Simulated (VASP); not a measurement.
# TaTc (Pm-3m) in VASP: a series of runs, part 2 of 2

VASP 6.6.1. The steps go on from the part before.

### 3 Relaxation of cell and atoms, PBEsol+D4, target pressure 4 GPa, at which the enthalpy is minimised

Input file INCAR:

```
SYSTEM = TaTc
PREC = Accurate
ENCUT = 600
EDIFF = 1E-7
ISMEAR = -1
SIGMA = 0.05
LREAL = .FALSE.
LASPH = .TRUE.
NELM = 60
ALGO = Normal
ISIF = 3
LWAVE = .FALSE.
LCHARG = .FALSE.
GGA = PS
IVDW = 13
IBRION = 2
NSW = 80
EDIFFG = -0.01
PSTRESS = 40.0
```

Input file KPOINTS:

```
regular mesh
0
G
  10 10 10
  0 0 0
```

Input file POSCAR:

```
TaTc
1.0
    3.1720000000      0.0000000000      0.0000000000
    0.0000000000      3.1720000000      0.0000000000
    0.0000000000      0.0000000000      3.1720000000
Ta Tc
1 1
Direct
    0.0000000000      0.0000000000      0.0000000000
    0.5000000000      0.5000000000      0.5000000000
```

Potentials or basis: VASP PAW PBE potentials, release 64 (Ta_pv, Tc_pv).

Run with:

```
$ cat potpaw_PBE.64/Ta_pv/POTCAR potpaw_PBE.64/Tc_pv/POTCAR > POTCAR
$ mpirun -np 1 vasp_std > vasp.out
```

It took 2.4 min on 1 thread of Intel Xeon 8481C, shared host; peak memory 0.2 GiB.

Results (log left out):

```yaml
Free_energy: -25.3063 eV
Relaxed_volume: 15.32 Å³/atom
Relaxed_cell: a = 3.129 Å, b = 3.129 Å, c = 3.129 Å, α = 90.00°, β = 90.00°, γ = 90.00°
Space_group_after_relaxing_to_0.1_Å: Pm-3m (No. 221)
Energy_change_on_relaxing_the_run_minimises_the_enthalpy: -7.6 meV/atom
Ionic_steps: 4
Pressure_after_relaxing: 3.9 GPa
Band_gap_on_the_k_mesh: zero (bands 12 and 13 overlap by 2.00 eV)
Dispersion_energy_per_atom: -0.270 eV
```

Step by step:
```tsv
step	energy change (eV)	largest force (eV/Å)	pressure (GPa)	volume (Å³)
1	0.0000	0.0000	-7.31	31.92
2	0.5828	0.0000	53.66	26.99
3	-0.0165	0.0000	3.31	30.70
4	-0.0152	0.0000	3.90	30.64
```

Final structure:
```cif
data_structure
_symmetry_space_group_name_H-M 'P 1'
_symmetry_Int_Tables_number 1
_cell_length_a 3.1292
_cell_length_b 3.1292
_cell_length_c 3.1292
_cell_angle_alpha 90.000
_cell_angle_beta 90.000
_cell_angle_gamma 90.000
_cell_volume 30.64
loop_
_atom_site_label
_atom_site_type_symbol
_atom_site_fract_x
_atom_site_fract_y
_atom_site_fract_z
_atom_site_occupancy
Ta1 Ta 0.00000 0.00000 0.00000 1
Tc1 Tc 0.50000 0.50000 0.50000 1
```

Levels at points of the mesh, in eV from the Fermi level:
| k point | band 9 | band 10 | band 11 | band 12 | band 13 | band 14 | band 15 | band 16 |
| --- | --- | --- | --- | --- | --- | --- | --- | --- |
| (0.00, 0.00, 0.00) | -5.60 | -1.32 | -1.32 | -1.32 | 2.18 | 2.18 | 5.36 | 5.36 |
| (0.50, 0.00, 0.00) | -3.14 | -2.07 | -1.19 | -1.19 | 0.07 | 0.57 | 0.57 | 2.54 |
| (0.50, 0.50, 0.00) | -3.41 | -3.41 | 1.34 | 1.46 | 1.46 | 1.55 | 2.75 | 4.93 |
| (0.50, 0.50, 0.50) | -2.89 | -2.34 | -2.34 | -2.34 | 1.45 | 1.45 | 5.13 | 5.13 |

Caveat: the cell is relaxed towards a set pressure, so the run minimises the enthalpy, not the energy; the PAW data sets were made with another functional, which shifts forces and pressure a little; spin-orbit coupling is left out, which moves the levels of the heavy elements.

### 4 Single point, PBEsol+D4

This run uses another cell than the first one, of 15.11 Å³/atom.

Input file INCAR:

```
  PREC = Accurate
  ENCUT = 520
  EDIFF = 1E-7
  ISMEAR = -1
  SIGMA = 0.05
  LREAL = False
  LASPH = True
  NELM = 80
  ALGO = Normal
  ISIF = 2
  LWAVE = False
  LCHARG = True
  GGA = PS
  IVDW = 13
  LELF = True
  LVHAR = True
  NBANDS = 19
```

Input file KPOINTS:

```
Automatic mesh
0
Gamma
  10 10 10
```

Input file POSCAR:

```
TaTc
1.0
    3.1151486558      0.0000000000      0.0000000000
    0.0000000000      3.1151486558      0.0000000000
    0.0000000000      0.0000000000      3.1151486558
Ta Tc
1 1
Direct
    0.0000000000      0.0000000000      0.0000000000
    0.5000000000      0.5000000000      0.5000000000
```

Run with:

```
$ cat potpaw_PBE.64/Ta_pv/POTCAR potpaw_PBE.64/Tc_pv/POTCAR > POTCAR
$ mpirun -np 1 vasp_std > vasp.out
```

It took 12 s on 1 thread of Intel Xeon (Emerald Rapids), shared host; peak memory 0.16 GiB.

It converged, with:

- Free energy: -25.2896 eV
- Pressure: 8.0 GPa
- Band gap on the k mesh: zero (bands 12 and 13 overlap by 2.08 eV)
- Dispersion energy per atom: -0.273 eV

Levels at points of the mesh, in eV from the Fermi level:
```csv
k point,band 8,band 9,band 10,band 11,band 12,band 13,band 14,band 15,band 16,band 17
"(0.00, 0.00, 0.00)",-5.72,-5.72,-1.36,-1.36,-1.36,2.20,2.20,5.45,5.45,5.45
"(0.50, 0.00, 0.00)",-4.03,-3.22,-2.14,-1.21,-1.21,0.06,0.56,0.56,2.59,2.95
"(0.50, 0.50, 0.00)",-5.63,-3.48,-3.48,1.36,1.51,1.51,1.57,2.78,5.00,6.06
"(0.50, 0.50, 0.50)",-2.93,-2.93,-2.38,-2.38,-2.38,1.47,1.47,5.21,5.21,8.66
```

Caveat: the cell stands under pressure; the PAW data sets were made with another functional, which shifts forces and pressure a little; spin-orbit coupling is left out, which moves the levels of the heavy elements.

### 5 Single point, PBEsol+D4

This run uses another cell than the first one, of 15.21 Å³/atom.

Input file INCAR:

```
SYSTEM = TaTc
PREC = Accurate
ENCUT = 520
EDIFF = 1E-7
ISMEAR = -1
SIGMA = 0.05
LREAL = .FALSE.
LASPH = .TRUE.
NELM = 60
ALGO = Normal
ISIF = 2
LWAVE = .FALSE.
LCHARG = .FALSE.
GGA = PS
IVDW = 13
NBANDS = 19
```

Input file KPOINTS:

```
Automatic mesh
0
G
  10 10 10
  0 0 0
```

Input file POSCAR:

```
TaTc
1.0
    3.1218150496      0.0000000000      0.0000000000
    0.0000000000      3.1218150496      0.0000000000
    0.0000000000      0.0000000000      3.1218150496
Ta Tc
1 1
Direct
    0.0000000000      0.0000000000      0.0000000000
    0.5000000000      0.5000000000      0.5000000000
```

Run with:

```
$ cat potpaw_PBE.64/Ta_pv/POTCAR potpaw_PBE.64/Tc_pv/POTCAR > POTCAR
$ mpirun -np 1 vasp_std > vasp.out
```

Run time: 22 s. Hardware: 1 thread of Intel Xeon 8481C, shared host; peak memory 0.16 GiB.

Results (log left out):

* Free energy: -25.2982 eV
* Pressure: 6.0 GPa
* Band gap on the k mesh: zero (bands 12 and 13 overlap by 2.04 eV)
* Dispersion energy per atom: -0.271 eV

Levels at points of the mesh, in eV from the Fermi level:
| k point | band 8 | band 9 | band 10 | band 11 | band 12 | band 13 | band 14 | band 15 | band 16 | band 17 |
| --- | --- | --- | --- | --- | --- | --- | --- | --- | --- | --- |
| (0.00, 0.00, 0.00) | -5.66 | -5.66 | -1.34 | -1.34 | -1.34 | 2.19 | 2.19 | 5.41 | 5.41 | 5.41 |
| (0.50, 0.00, 0.00) | -4.02 | -3.18 | -2.10 | -1.20 | -1.20 | 0.07 | 0.56 | 0.56 | 2.57 | 2.94 |
| (0.50, 0.50, 0.00) | -5.58 | -3.45 | -3.45 | 1.35 | 1.48 | 1.48 | 1.56 | 2.77 | 4.96 | 6.01 |
| (0.50, 0.50, 0.50) | -2.91 | -2.91 | -2.36 | -2.36 | -2.36 | 1.46 | 1.46 | 5.17 | 5.17 | 8.59 |

Caveat: the cell stands under pressure; the PAW data sets were made with another functional, which shifts forces and pressure a little; spin-orbit coupling is left out, which moves the levels of the heavy elements.

### 6 Relaxation of cell and atoms, PBEsol+D4, target pressure 2 GPa, at which the enthalpy is minimised

Input file INCAR:

```
SYSTEM = TaTc
ALGO = Normal
EDIFF = 1E-7
EDIFFG = -0.01
ENCUT = 600
GGA = PS
IBRION = 2
ISIF = 3
ISMEAR = -1
IVDW = 13
LASPH = .True.
LCHARG = .False.
LREAL = .False.
LWAVE = .False.
NELM = 60
NSW = 80
PREC = Accurate
PSTRESS = 20.0
SIGMA = 0.05
```

Input file KPOINTS:

```
k-points
0
Gamma
  10 10 10
  0 0 0
```

Input file POSCAR:

```
TaTc
1.0
    3.1720000000      0.0000000000      0.0000000000
    0.0000000000      3.1720000000      0.0000000000
    0.0000000000      0.0000000000      3.1720000000
Ta Tc
1 1
Direct
    0.0000000000      0.0000000000      0.0000000000
    0.5000000000      0.5000000000      0.5000000000
```

Potentials or basis: VASP PAW PBE potentials, release 64 (Ta_pv, Tc_pv).

Run with:

```
$ cat potpaw_PBE.64/Ta_pv/POTCAR potpaw_PBE.64/Tc_pv/POTCAR > POTCAR
$ mpirun -np 1 vasp_std > vasp.out
```

Run time: 2.7 min. Hardware: 1 thread of Intel Xeon (Emerald Rapids), shared host; peak memory 0.2 GiB.

It converged, with:

```
Free energy                                                : -25.3100 eV
Relaxed volume                                             : 15.42 Å³/atom
Relaxed cell                                               : a = 3.136 Å, b = 3.136 Å, c = 3.136 Å, α = 90.00°, β = 90.00°, γ = 90.00°
Space group after relaxing (to 0.1 Å)                      : Pm-3m (No. 221)
Energy change on relaxing (the run minimises the enthalpy) : -9.4 meV/atom
Ionic steps                                                : 4
Pressure after relaxing                                    : 1.9 GPa
Band gap on the k mesh                                     : zero (bands 12 and 13 overlap by 1.97 eV)
Dispersion energy per atom                                 : -0.268 eV
```

The path:
```tsv
step	energy change (eV)	largest force (eV/Å)	pressure (GPa)	volume (Å³)
1	0.0000	0.0000	-7.31	31.92
2	0.3418	0.0000	39.56	27.82
3	-0.0193	0.0000	1.58	30.88
4	-0.0189	0.0000	1.95	30.84
```

Final structure:
```
Ta Tc
1.0
     3.13611    0.00000    0.00000
     0.00000    3.13611    0.00000
     0.00000    0.00000    3.13611
Ta Tc
1 1
Direct
  0.00000 0.00000 0.00000
  0.50000 0.50000 0.50000
```

Levels at points of the mesh, in eV from the Fermi level:
```
           k point  band 8  band 9  band 10  band 11  band 12  band 13  band 14  band 15  band 16
(0.00, 0.00, 0.00)   -5.55   -5.55    -1.30    -1.30    -1.30     2.17     2.17     5.32     5.32
(0.50, 0.00, 0.00)   -3.99   -3.10    -2.04    -1.17    -1.17     0.08     0.57     0.57     2.51
(0.50, 0.50, 0.00)   -5.49   -3.37    -3.37     1.33     1.43     1.43     1.53     2.73     4.89
(0.50, 0.50, 0.50)   -2.87   -2.87    -2.32    -2.32    -2.32     1.44     1.44     5.09     5.09
```

Caveat: the cell is relaxed towards a set pressure, so the run minimises the enthalpy, not the energy; the PAW data sets were made with another functional, which shifts forces and pressure a little; spin-orbit coupling is left out, which moves the levels of the heavy elements.

### 7 Summary

| task | cell | cutoff (eV) | gap on the mesh (eV) | pressure (GPa) |
| --- | --- | --- | --- | --- |
| relaxation of cell and atoms | relaxed to 8 GPa from a = 3.172 Å, 2 atoms | 600 | none | 8.1 |
| relaxation of cell and atoms | relaxed to 4 GPa from a = 3.172 Å, 2 atoms | 600 | none | 3.9 |
| single point | a = 3.115 Å, 2 atoms | 520 | none | 8.0 |
| single point | a = 3.122 Å, 2 atoms | 520 | none | 6.0 |
| relaxation of cell and atoms | relaxed to 2 GPa from a = 3.172 Å, 2 atoms | 600 | none | 1.9 |

Alike in all rows: level PBEsol+D4; potentials or basis VASP PAW PBE potentials, release 64 (Ta_pv, Tc_pv); no spin polarisation; k mesh 10 × 10 × 10; smearing fermi-dirac 0.05 eV.

Caveats: the PAW data sets were made with another functional, which shifts forces and pressure a little; spin-orbit coupling is left out, which moves the levels of the heavy elements; the cell is relaxed towards a set pressure, so the run minimises the enthalpy, not the energy (at least some runs); the cell stands under pressure (at least some runs).

Absolute energies hang on the potentials; compare differences alone.
